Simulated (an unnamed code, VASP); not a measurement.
# Cross-check of SnO2 (Cassiterite) between VASP and the unnamed code, part 3 of 3

One calculation is typed for both programs; each brings its own data sets. How far apart do they land? The cell is taken from a series of runs on this material, whose earlier steps may have relaxed, scaled, displaced or heated it; both programs get it as it stands.

VASP 6.6.1 and the unnamed code.

So far: The starting structure; the unnamed code: zone-centre phonons, PBE; VASP: zone-centre phonons, PBE.

## (3) VASP: zone-centre phonons, PBE (continued)

Level of this step: PBE; plane waves and PAW (Sn_d, O) (VASP).

Numbers of over 12 decimals in the logs are rounded to 6 here.

From OUTCAR (step 3):

```text
ion  position               nearest neighbor table
   1  0.000  0.000  0.000-   3 2.05   5 2.05   4 2.06   6 2.06   4 2.06   6 2.06   2 3.71   2 3.71
                             2 3.71   2 3.71   2 3.71   2 3.71   2 3.71   2 3.71
   2  0.500  0.500  0.500-   4 2.05   6 2.05   5 2.06   3 2.06   3 2.06   5 2.06   1 3.71   1 3.71
                             1 3.71   1 3.71   1 3.71   1 3.71   1 3.71   1 3.71
   3  0.305  0.305  0.000-   1 2.05   2 2.06   2 2.06
   4  0.195  0.805  0.500-   2 2.05   1 2.06   1 2.06
   5  0.695  0.695  0.000-   1 2.05   2 2.06   2 2.06
   6  0.805  0.195  0.500-   2 2.05   1 2.06   1 2.06

  LATTYP: Found a simple tetragonal cell.
 ALAT       =     4.7380000000
 C/A-ratio  =     0.6725411566

 Subroutine GETGRP returns: Found 16 space group operations
 (whereof  8 operations were pure point group operations)

The static configuration has the point symmetry D_2h.
 The point group associated with its full space group is D_4h.

 Found     50 irreducible k-points:

   k-points           NKPTS =     50   k-points in BZ     NKDIM =     50   number of bands    NBANDS=     32

   dimension x,y,z NGX =    40 NGY =   40 NGZ =   28
   dimension x,y,z NGXF=    80 NGYF=   80 NGZF=   56

   ENCUT  =  600.0 eV  44.10 Ry    6.64 a.u.   9.46  9.46  6.36*2*pi/ulx,y,z

   NELECT =      52.0000    total number of electrons

 k-points in reciprocal lattice and weights: Automatic mesh
   0.00000000  0.00000000  0.00000000       0.003
   0.16666667  0.00000000  0.00000000       0.014
   0.33333333  0.00000000  0.00000000       0.014
   0.50000000  0.00000000  0.00000000       0.007
   0.16666667  0.16666667  0.00000000       0.014
   0.33333333  0.16666667  0.00000000       0.028
   0.50000000  0.16666667  0.00000000       0.014
   0.33333333  0.33333333  0.00000000       0.014
   0.50000000  0.33333333  0.00000000       0.014
[...]
0.50000000  0.33333333  0.50000000       0.014
   0.50000000  0.50000000  0.50000000       0.003

 average (electrostatic) potential at core
       1 -99.2994       2 -99.2994       3 -67.8044       4 -67.8044       5 -67.8044
       6 -67.8044

 Eigenvectors and eigenvalues of the dynamical matrix
 ----------------------------------------------------

   1 f  =   23.237858 THz   146.007771 2PiTHz  775.131524 cm-1    96.104017 meV
             X         Y         Z           dx          dy          dz
      0.000000  0.000000  0.000000     0.000000    0.000000   -0.000000
      2.369000  2.369000  1.593250     0.000000   -0.000000    0.000000
      1.446961  1.446961  0.000000    -0.353553   -0.353553    0.000000
      0.922039  3.815961  1.593250    -0.353553    0.353553    0.000000
      3.291039  3.291039  0.000000     0.353553    0.353553    0.000000
      3.815961  0.922039  1.593250     0.353553   -0.353553   -0.000000

   2 f  =   19.249942 THz   120.950950 2PiTHz  642.108933 cm-1    79.611325 meV
             X         Y         Z           dx          dy          dz
      0.000000  0.000000  0.000000    -0.000000    0.000000    0.000000
      2.369000  2.369000  1.593250    -0.000000    0.000000   -0.000000
      1.446961  1.446961  0.000000    -0.353553   -0.353553   -0.000000
      0.922039  3.815961  1.593250     0.353553   -0.353553   -0.000000
      3.291039  3.291039  0.000000     0.353553    0.353553    0.000000
      3.815961  0.922039  1.593250    -0.353553    0.353553   -0.000000

   3 f  =   18.645079 THz   117.150489 2PiTHz  621.932902 cm-1    77.109818 meV
             X         Y         Z           dx          dy          dz
      0.000000  0.000000  0.000000    -0.149623   -0.087744   -0.000000
      2.369000  2.369000  1.593250    -0.177480   -0.129657    0.000000
      1.446961  1.446961  0.000000     0.443287    0.479997    0.000000
      0.922039  3.815961  1.593250     0.001905   -0.184112    0.000000
      3.291039  3.291039  0.000000     0.443287    0.479997   -0.000000
      3.815961  0.922039  1.593250     0.001905   -0.184112    0.000000

   4 f  =   18.645079 THz   117.150489 2PiTHz  621.932902 cm-1    77.109818 meV
             X         Y         Z           dx          dy          dz
      0.000000  0.000000  0.000000     0.129657   -0.177480    0.000000
      2.369000  2.369000  1.593250     0.087744   -0.149623    0.000000
      1.446961  1.446961  0.000000     0.184112    0.001905   -0.000000
      0.922039  3.815961  1.593250    -0.479997    0.443287   -0.000000
      3.291039  3.291039  0.000000     0.184112    0.001905    0.000000
      3.815961  0.922039  1.593250    -0.479997    0.443287    0.000000

   5 f  =   17.219808 THz   108.195246 2PiTHz  574.390976 cm-1    71.215373 meV
             X         Y         Z           dx          dy          dz
      0.000000  0.000000  0.000000     0.000000    0.000000   -0.213495
      2.369000  2.369000  1.593250     0.000000    0.000000    0.213495
      1.446961  1.446961  0.000000    -0.000000   -0.000000   -0.476666
      0.922039  3.815961  1.593250     0.000000    0.000000    0.476666
      3.291039  3.291039  0.000000    -0.000000   -0.000000   -0.476666
      3.815961  0.922039  1.593250    -0.000000   -0.000000    0.476666

   6 f  =   14.332726 THz    90.055173 2PiTHz  478.088278 cm-1    59.275365 meV
             X         Y         Z           dx          dy          dz
      0.000000  0.000000  0.000000     0.000000    0.000000    0.000000
      2.369000  2.369000  1.593250    -0.000000    0.000000    0.000000
      1.446961  1.446961  0.000000     0.000000   -0.000000   -0.707064
      0.922039  3.815961  1.593250     0.000000   -0.000000    0.007815
      3.291039  3.291039  0.000000    -0.000000    0.000000    0.707064
      3.815961  0.922039  1.593250    -0.000000   -0.000000   -0.007815

   7 f  =   14.332726 THz    90.055173 2PiTHz  478.088278 cm-1    59.275365 meV
             X         Y         Z           dx          dy          dz
      0.000000  0.000000  0.000000    -0.000000   -0.000000    0.000000
      2.369000  2.369000  1.593250    -0.000000   -0.000000    0.000000
      1.446961  1.446961  0.000000    -0.000000    0.000000   -0.007815
      0.922039  3.815961  1.593250    -0.000000   -0.000000   -0.707064
      3.291039  3.291039  0.000000     0.000000   -0.000000    0.007815
      3.815961  0.922039  1.593250     0.000000    0.000000    0.707064

   8 f  =   14.224144 THz    89.372935 2PiTHz  474.466386 cm-1    58.826308 meV
             X         Y         Z           dx          dy          dz
      0.000000  0.000000  0.000000     0.000000   -0.000000   -0.326024
      2.369000  2.369000  1.593250     0.000000   -0.000000   -0.326024
      1.446961  1.446961  0.000000     0.000000   -0.000000    0.443683
      0.922039  3.815961  1.593250     0.000000    0.000000    0.443683
      3.291039  3.291039  0.000000    -0.000000    0.000000    0.443683
      3.815961  0.922039  1.593250    -0.000000    0.000000    0.443683

   9 f  =   10.565985 THz    66.388040 2PiTHz  352.443313 cm-1    43.697382 meV
             X         Y         Z           dx          dy          dz
      0.000000  0.000000  0.000000    -0.000000   -0.000000    0.000000
      2.369000  2.369000  1.593250     0.000000    0.000000   -0.000000
      1.446961  1.446961  0.000000     0.353553   -0.353553    0.000000
      0.922039  3.815961  1.593250     0.353553    0.353553   -0.000000
      3.291039  3.291039  0.000000    -0.353553    0.353553   -0.000000
      3.815961  0.922039  1.593250    -0.353553   -0.353553    0.000000

  10 f  =    8.557971 THz    53.771316 2PiTHz  285.463178 cm-1    35.392907 meV
             X         Y         Z           dx          dy          dz
      0.000000  0.000000  0.000000    -0.504181    0.364756   -0.000000
      2.369000  2.369000  1.593250     0.586311   -0.471814    0.000000
      1.446961  1.446961  0.000000    -0.100593    0.107116    0.000000
      0.922039  3.815961  1.593250    -0.011067    0.038436    0.000000
      3.291039  3.291039  0.000000    -0.100593    0.107116   -0.000000
      3.815961  0.922039  1.593250    -0.011067    0.038436   -0.000000

  11 f  =    8.557971 THz    53.771316 2PiTHz  285.463178 cm-1    35.392907 meV
             X         Y         Z           dx          dy          dz
      0.000000  0.000000  0.000000    -0.471814   -0.586311   -0.000000
      2.369000  2.369000  1.593250     0.364756    0.504181    0.000000
      1.446961  1.446961  0.000000     0.038436    0.011067   -0.000000
      0.922039  3.815961  1.593250     0.107116    0.100593   -0.000000
      3.291039  3.291039  0.000000     0.038436    0.011067    0.000000
      3.815961  0.922039  1.593250     0.107116    0.100593   -0.000000

  12 f  =    6.445533 THz    40.498475 2PiTHz  214.999823 cm-1    26.656569 meV
             X         Y         Z           dx          dy          dz
      0.000000  0.000000  0.000000     0.064085   -0.177063   -0.000000
      2.369000  2.369000  1.593250    -0.243650   -0.294295    0.000000
      1.446961  1.446961  0.000000    -0.155321    0.213841    0.000000
      0.922039  3.815961  1.593250     0.398640    0.424873   -0.000000
      3.291039  3.291039  0.000000    -0.155321    0.213841    0.000000
      3.815961  0.922039  1.593250     0.398640    0.424873   -0.000000

  13 f  =    6.445533 THz    40.498475 2PiTHz  214.999823 cm-1    26.656569 meV
             X         Y         Z           dx          dy          dz
      0.000000  0.000000  0.000000    -0.294295    0.243650   -0.000000
      2.369000  2.369000  1.593250    -0.177063   -0.064085    0.000000
      1.446961  1.446961  0.000000     0.424873   -0.398640    0.000000
      0.922039  3.815961  1.593250     0.213841    0.155321   -0.000000
      3.291039  3.291039  0.000000     0.424873   -0.398640   -0.000000
      3.815961  0.922039  1.593250     0.213841    0.155321   -0.000000
    [... 43 further lines ...]
      3.291039  3.291039  0.000000    -0.230660   -0.011700    0.000000
      3.815961  0.922039  1.593250    -0.230703   -0.012531    0.000000

 MACROSCOPIC STATIC DIELECTRIC TENSOR IONIC CONTRIBUTION
 ------------------------------------------------------
           8.833264    -0.000000     0.000000
          -0.000000     8.833264     0.000000
           0.000000     0.000000     4.819713
 ------------------------------------------------------

 ELASTIC MODULI CONTR FROM IONIC RELAXATION (kBar)
 Direction    XX          YY          ZZ          XY          YZ          ZX
 --------------------------------------------------------------------------------
 XX        -303.8420    298.5717    -26.2088     -0.0000      0.0000      0.0000
 YY         298.5717   -303.8420    -26.2088      0.0000     -0.0000     -0.0000
 ZZ         -26.2088    -26.2088   -260.6680     -0.0000      0.0000      0.0000
 XY          -0.0000      0.0000     -0.0000    -37.6106     -0.0000     -0.0000
 YZ           0.0000     -0.0000      0.0000     -0.0000   -255.4809     -0.0000
 ZX           0.0000     -0.0000      0.0000     -0.0000     -0.0000   -303.3455
 --------------------------------------------------------------------------------

 PIEZOELECTRIC TENSOR IONIC CONTR  for field in x, y, z        (C/m^2)
          XX          YY          ZZ          XY          YZ          ZX
  --------------------------------------------------------------------------------
  x    -0.00000     0.00000     0.00000     0.00000     0.00000     0.00000
  y     0.00000    -0.00000     0.00000    -0.00000    -0.00000     0.00000
  z     0.00000    -0.00000    -0.00000    -0.00000    -0.00000     0.00000
```

Energies printed during the response cycles are not total energies of the cell. The dielectric response converges more slowly with the mesh than energies do, so tensor and charges may still move on a finer one.

## (4) Differences

Known differences besides the potentials themselves: fixed occupations in the unnamed code, narrow Gaussian smearing in VASP; VASP's response is taken on the typed mesh, the unnamed code refines its own for the field response alone; the cutoff is 420 eV in the unnamed code and 600 eV in VASP; VASP's log repeats an internal error in its field response. Total energies have different zeros and are not compared.

The two programs side by side:

```csv
quantity,unnamed code,VASP,difference
ε∞ xx,4.36,4.29,+1.56 %
ε∞ yy,4.36,4.29,+1.56 %
ε∞ zz,4.68,4.58,+2.37 %
Born charge of Sn1 (mean of the diagonal) (e),4.27,4.22,+0.05
Born charge of O3 (mean of the diagonal) (e),-2.13,-2.11,-0.03
optical mode 1 (cm⁻¹),60.6,52.1,+16.33 %
optical mode 2 (cm⁻¹),143.3,143.8,-0.31 %
optical mode 3 to 4 (cm⁻¹),215.5,215.0,+0.23 %
optical mode 5 to 6 (cm⁻¹),283.8,285.5,-0.60 %
optical mode 7 (cm⁻¹),352.1,352.4,-0.11 %
optical mode 8 (cm⁻¹),469.5,474.5,-1.05 %
optical mode 9 to 10 (cm⁻¹),474.9,478.1,-0.66 %
optical mode 11 (cm⁻¹),570.0,574.4,-0.76 %
optical mode 12 to 13 (cm⁻¹),615.8,621.9,-0.98 %
optical mode 14 (cm⁻¹),638.5,642.1,-0.55 %
optical mode 15 (cm⁻¹),770.7,775.1,-0.58 %
```

Modes are paired by rising frequency, not by their patterns, so a pair may set unlike modes beside each other; they are those without the splitting of longitudinal modes.

## (5) What came out

| Quantity | Value |
| --- | --- |
| r.m.s. difference of the optical zone-centre modes, each program's sorted by frequency (zone-centre phonons, PBE) | 4.1 cm⁻¹ |
| difference in optical mode 1 (zone-centre phonons, PBE) | +16.3 % |

In words: The r.m.s. difference of the optical zone-centre modes, each program's sorted by frequency is 4.1 cm⁻¹ (zone-centre phonons, PBE). Among the rows given in per cent, the largest difference of the zone-centre phonons, PBE pair is in optical mode 1, +16.3 %. What causes the difference of the zone-centre phonons, PBE pair stays open here. How closely two codes agree says nothing of how well the functional describes the real material.

What the underlying runs cost (PBE, SnO2, 6 atoms, k-mesh 6×6×8), on shared hosts:

| program | run | cutoff | hardware | wall time |
| --- | --- | --- | --- | --- |
| VASP | DFPT phonons and dielectric response | 600 eV | 2 MPI ranks of Intel Xeon Platinum 8259CL at 2.50GHz (Skylake/Cascade Lake) | not given |
| unnamed code | DFPT phonons | 420 eV | 4 threads of Arm Neoverse V1 | 93 s |

[Lines on the potential files, build, host, timing and source positions are cut from VASP's logs without a mark.]

[Logs are printed without paths, hosts, clocks, repeated set-up lines and the standing remarks that a program may print on its own settings, such as how far it seeks lower states.]

[Hosts, paths, dates, database ids (printed as entryN), source tags and the programs' standing remarks are cut or masked in the printed files.]

[VASP runs that did not converge can be left out without a line of their own.]
